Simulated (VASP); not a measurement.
# LaTe (Fm-3m) in VASP: notebook, part 2 of 2

VASP 6.6.1. The steps go on from the part before.

### 3 Single point, PBEsol+D3(BJ)

This run uses another cell than the first one, of 26.80 Å³/atom.

File INCAR:

```
ALGO = Normal
EDIFF = 1E-6
ENCUT = 500
GGA = PS
GGA_COMPAT = False
ISIF = 2
ISMEAR = 0
IVDW = 12
LASPH = True
LCHARG = True
LELF = True
LMAXMIX = 6
LREAL = False
LVHAR = True
LWAVE = False
NBANDS = 16
NELM = 200
PREC = Accurate
SIGMA = 0.1
```

File KPOINTS:

```
k-points
0
Gamma
  12 12 12
```

File POSCAR:

```
LaTe
1.0
    0.0000000000      2.9927312428      2.9927312428
    2.9927312428      0.0000000000      2.9927312428
    2.9927312428      2.9927312428      0.0000000000
La Te
1 1
Direct
    0.0000000000      0.0000000000      0.0000000000
    0.5000000000      0.5000000000      0.5000000000
```

Potentials or basis: VASP PAW PBE potentials, release 64 (La, Te).

On the command line:

```
cat potpaw_PBE.64/La/POTCAR potpaw_PBE.64/Te/POTCAR > POTCAR
mpirun -np 1 vasp_std > vasp.out
```

OUTCAR:

```text
EDIFF = 1E-6
   ENCUT = 500
   GGA = PS
   ISIF = 2
   ISMEAR = 0
   IVDW = 12
   LASPH = True
   LREAL = False
   NELM = 200
   PREC = Accurate
 IVDW          = 12

 ion  position               nearest neighbor table
   1  0.000  0.000  0.000-   2 2.99   2 2.99   2 2.99   2 2.99   2 2.99   2 2.99
   2  0.500  0.500  0.500-   1 2.99   1 2.99   1 2.99   1 2.99   1 2.99   1 2.99

  LATTYP: Found a face centered cubic cell.
 ALAT       =     5.9854624856

  Lattice vectors:

 A1 = (   0.0000000000,   2.9927312428,   2.9927312428)
 A2 = (   2.9927312428,   0.0000000000,   2.9927312428)
 A3 = (   2.9927312428,   2.9927312428,   0.0000000000)

Analysis of symmetry for initial positions (statically):
=====================================================================
 Subroutine PRICEL returns:
 Original cell was already a primitive cell.

 Routine SETGRP: Setting up the symmetry group for a
 face centered cubic supercell.

 Subroutine GETGRP returns: Found 48 space group operations
 (whereof 48 operations were pure point group operations)
 out of a pool of 48 trial point group operations.

The static configuration has the point symmetry O_h .

Analysis of symmetry for dynamics (positions and initial velocities):
=====================================================================
 Subroutine PRICEL returns:
 Original cell was already a primitive cell.

 Routine SETGRP: Setting up the symmetry group for a
 face centered cubic supercell.

 Subroutine GETGRP returns: Found 48 space group operations
 (whereof 48 operations were pure point group operations)
 out of a pool of 48 trial point group operations.

The dynamic configuration has the point symmetry O_h .

 Subroutine INISYM returns: Found 48 space group operations
 (whereof 48 operations are pure point group operations),
 and found     1 'primitive' translations

----------------------------------------------------------------------------------------

                                     Primitive cell

  volume of cell :      53.6084

  direct lattice vectors                    reciprocal lattice vectors
     0.000000000  2.992731243  2.992731243    -0.167071467  0.167071467  0.167071467
     2.992731243  0.000000000  2.992731243     0.167071467 -0.167071467  0.167071467
     2.992731243  2.992731243  0.000000000     0.167071467  0.167071467 -0.167071467

  length of vectors
     4.232361112  4.232361112  4.232361112     0.289376270  0.289376270  0.289376270

  position of ions in fractional coordinates (direct lattice)
     0.000000000  0.000000000  0.000000000
     0.500000000  0.500000000  0.500000000

  ion indices of the primitive-cell ions
   primitive index   ion index
                 1           1
                 2           2

----------------------------------------------------------------------------------------

 KPOINTS: k-points

Automatic generation of k-mesh.
 Grid dimensions read from file:
 generate k-points for:   12   12   12

 Generating k-lattice:

  Cartesian coordinates                     Fractional coordinates (reciprocal lattice)
    -0.013922622  0.013922622  0.013922622     0.083333333  0.000000000  0.000000000
     0.013922622 -0.013922622  0.013922622     0.000000000  0.083333333  0.000000000
     0.013922622  0.013922622 -0.013922622     0.000000000  0.000000000  0.083333333

  Length of vectors
     0.024114689  0.024114689  0.024114689

  Shift w.r.t. Gamma in fractional coordinates (k-lattice)
     0.000000000  0.000000000  0.000000000

 Subroutine IBZKPT returns following result:
 ===========================================

 Found     72 irreducible k-points:

 Following reciprocal coordinates:
            Coordinates               Weight
  0.000000  0.000000  0.000000      1.000000
  0.083333  0.000000  0.000000      8.000000
  0.166667  0.000000  0.000000      8.000000
  0.250000  0.000000  0.000000      8.000000
  0.333333  0.000000  0.000000      8.000000
  0.416667  0.000000  0.000000      8.000000
[... 16 lines left out ...]
  0.500000  0.166667  0.000000     24.000000
 -0.416667  0.166667  0.000000     24.000000
 [... further k-points ...]
   k-points           NKPTS =     72   k-points in BZ     NKDIM =     72   number of bands    NBANDS=     16
   number of dos      NEDOS =    301   number of ions     NIONS =      2
   total plane-waves  NPLWV =  32768
   dimension x,y,z NGX =    32 NGY =   32 NGZ =   32
   dimension x,y,z NGXF=    64 NGYF=   64 NGZF=   64
   ions per type =               1   1
   NGX,Y,Z   is equivalent  to a cutoff of  12.57, 12.57, 12.57 a.u.
   NGXF,Y,Z  is equivalent  to a cutoff of  25.14, 25.14, 25.14 a.u.
 SYSTEM =  unknown system
   PREC   = accura    normal or accurate (medium, high low for compatibility)
   ISTART =      0    job   : 0-new  1-cont  2-samecut
   ICHARG =      2    charge: 1-file 2-atom 10-const
   ISPIN  =      1    spin polarized calculation?
   LNONCOLLINEAR =      F non collinear calculations
   LSORBIT =      F    spin-orbit coupling
   LASPH  =      T    aspherical Exc in radial PAW
   ENCUT  =  500.0 eV  36.75 Ry    6.06 a.u.   7.72  7.72  7.72*2*pi/ulx,y,z
   NELM   =    200;   NELMIN=  2; NELMDL= -5     # of ELM steps
   EDIFF  = 0.1E-05   stopping-criterion for ELM
   LREAL  =      F    real-space projection
   EDIFFG = 0.1E-04   stopping-criterion for IOM
   NSW    =      0    number of steps for IOM
   IBRION =     -1    ionic relax: 0-MD 1-quasi-New 2-CG
   NFREE  =      0    steps in history (QN), initial steepest desc. (CG)
   ISIF   =      2    stress and relaxation
   ISYM   =      2    0-nonsym 1-usesym 2-fastsym
   POTIM  = 0.5000    time-step for ionic-motion
   TEBEG  =    0.0;   TEEND  =   0.0 temperature during run
   PSTRESS=    0.0 pullay stress
   NELECT =      17.0000    total number of electrons
   NUPDOWN=      -1.0000    fix difference up-down
   EMIN   =  10.00;   EMAX   =-10.00  energy-range for DOS
   EFERMI =   0.00;   METHOD = LEGACY
   ISMEAR =     0;   SIGMA  =   0.10  broadening in eV -4-tet -1-fermi 0-gaus
   EFERMI_NEDOS =   21; number of points for ismear=-14 and -15
   IALGO  =     38    algorithm
   IMIX   =      4    mixing-type and parameters
     AMIX     =   0.40;   BMIX     =  1.00
     AMIX_MAG =   1.60;   BMIX_MAG =  1.00
  volume/ion in A,a.u.               =      26.80       180.88
  Fermi-wavevector in a.u.,A,eV,Ry     =   1.116384  2.109659 16.957107  1.246312
  Thomas-Fermi vector in A             =   2.252997
   LORBIT       =      0    0 simple, 1 ext, 2 COOP (PROOUT), +10 PAW based schemes
   GGA     = PS    functional components
   LHFCALC =     F    Hartree Fock is set to
   AEXX    =    0.0000 exact exchange contribution
   IVDW    =    12    specifies the selected vdW correction
   LEPSILON=     F    determine dielectric tensor
   LRPA    =     F    only Hartree local field effects (RPA)
 non-spin polarized calculation
 Gauss-broadening in eV      SIGMA  =   0.10
  energy-cutoff  :      500.00
  volume of cell :       53.61
 maximum number of plane-waves:      1381
   NGX = 15   NGY = 15   NGZ = 15

 number of electron      16.9999999 magnetization

 Free energy of the ion-electron system (eV)
  ---------------------------------------------------
  ext. energy  EPLUGINS =         0.00000000
  ---------------------------------------------------
  free energy    TOTEN  =       -11.50771832 eV

  energy without entropy =      -11.50357246  energy(sigma->0) =      -11.50564539

 E-fermi :  10.5107     XC(G=0): -10.6421

 val. band max:       10.5084855689   @ k =   0.0833   0.0000   0.0000
 cond. band min:      10.5322509369   @ k =   0.1667   0.0000   0.0000
 fundamental gap:      0.0237653680
 Fermi energy:        10.5107313501

 k-point     1 :       0.0000    0.0000    0.0000
  band No.  band energies     occupation
      1     -22.2146      2.00000
      2      -5.9318      2.00000
      3      -5.9318      2.00000
      4      -5.9318      2.00000
      5      -2.1886      2.00000
      6       8.4430      2.00000
[... 8 lines left out ...]
     15      13.0349      0.00000
     16      13.0349      0.00000
[... 419 lines left out ...]
 k-point    24 :      -0.4167    0.1667    0.0000
  band No.  band energies     occupation
      1     -22.1342      2.00000
      2      -6.9593      2.00000
      3      -6.1243      2.00000
      4      -5.9835      2.00000
      5      -0.4510      2.00000
      6       5.1939      2.00000
[... 8 lines left out ...]
     15      12.9843      0.00000
     16      13.4087      0.00000

 [... further k-points ...]

------------------------ aborting loop because EDIFF is reached ----------------------------------------

 Edisp (eV)   -1.22323

 E8    (eV) :    -0.8990

  FORCE on cell =-STRESS in cart. coord.  units (eV):
  Direction    XX          YY          ZZ          XY          YZ          ZX
  --------------------------------------------------------------------------------------
  -------------------------------------------------------------------------------------
  Total       5.02774     5.02774     5.02774    -0.00000    -0.00000     0.00000
  in kB     150.26245   150.26245   150.26245    -0.00000    -0.00000     0.00000
  external pressure =      150.26 kB  Pullay stress =        0.00 kB

 VOLUME and BASIS-vectors are now :
 -----------------------------------------------------------------------------
  energy-cutoff  :      500.00
  volume of cell :       53.61
      direct lattice vectors                 reciprocal lattice vectors
     0.000000000  2.992731243  2.992731243    -0.167071467  0.167071467  0.167071467
     2.992731243  0.000000000  2.992731243     0.167071467 -0.167071467  0.167071467
     2.992731243  2.992731243  0.000000000     0.167071467  0.167071467 -0.167071467

 POSITION                                       TOTAL-FORCE (eV/Angst)
 -----------------------------------------------------------------------------------
      0.00000      0.00000      0.00000         0.000000      0.000000      0.000000
      2.99273      2.99273      2.99273         0.000000      0.000000     -0.000000
 -----------------------------------------------------------------------------------
    total drift:                                0.000000     -0.000000     -0.000000

  FREE ENERGIE OF THE ION-ELECTRON SYSTEM (eV)
  ---------------------------------------------------
  free  energy   TOTEN  =       -12.7309499860 eV

  energy  without entropy=      -12.7268041190  energy(sigma->0) =      -12.72887705
```

It took 94 s on 1 thread of Intel Xeon 8481C, shared host; peak memory 0.24 GiB.

Results:

```yaml
Free_energy: -12.7309 eV
Pressure: 15.0 GPa
Band_gap_on_the_k_mesh: zero (an odd number of electrons rules out a gap without spin polarisation)
Dispersion_energy_per_atom: -0.612 eV
```

Levels at points of the mesh, in eV from the Fermi level:
```
           k point  band 5  band 6  band 7  band 8  band 9  band 10  band 11  band 12  band 13  band 14
(0.00, 0.00, 0.00)  -12.70   -2.07   -2.07   -2.07   -0.12    -0.12    -0.12     0.87     0.87     1.61
(0.50, 0.00, 0.00)  -10.58   -5.78   -4.29   -4.29    1.20     1.88     1.88     2.32     2.32     2.48
(0.50, 0.50, 0.00)  -12.36   -3.20   -2.33   -2.33   -2.17     2.08     2.08     2.23     2.23     2.23
```

Caveat: the cell stands under pressure; the PAW data sets were made with another functional, which shifts forces and pressure a little; spin-orbit coupling is left out, which moves the levels of the heavy elements; an odd number of electrons without spin polarisation forces a metal; a magnetic or distorted state may lie lower.

The gap in the log of VASP goes by the Fermi energy; the results here count the filled bands.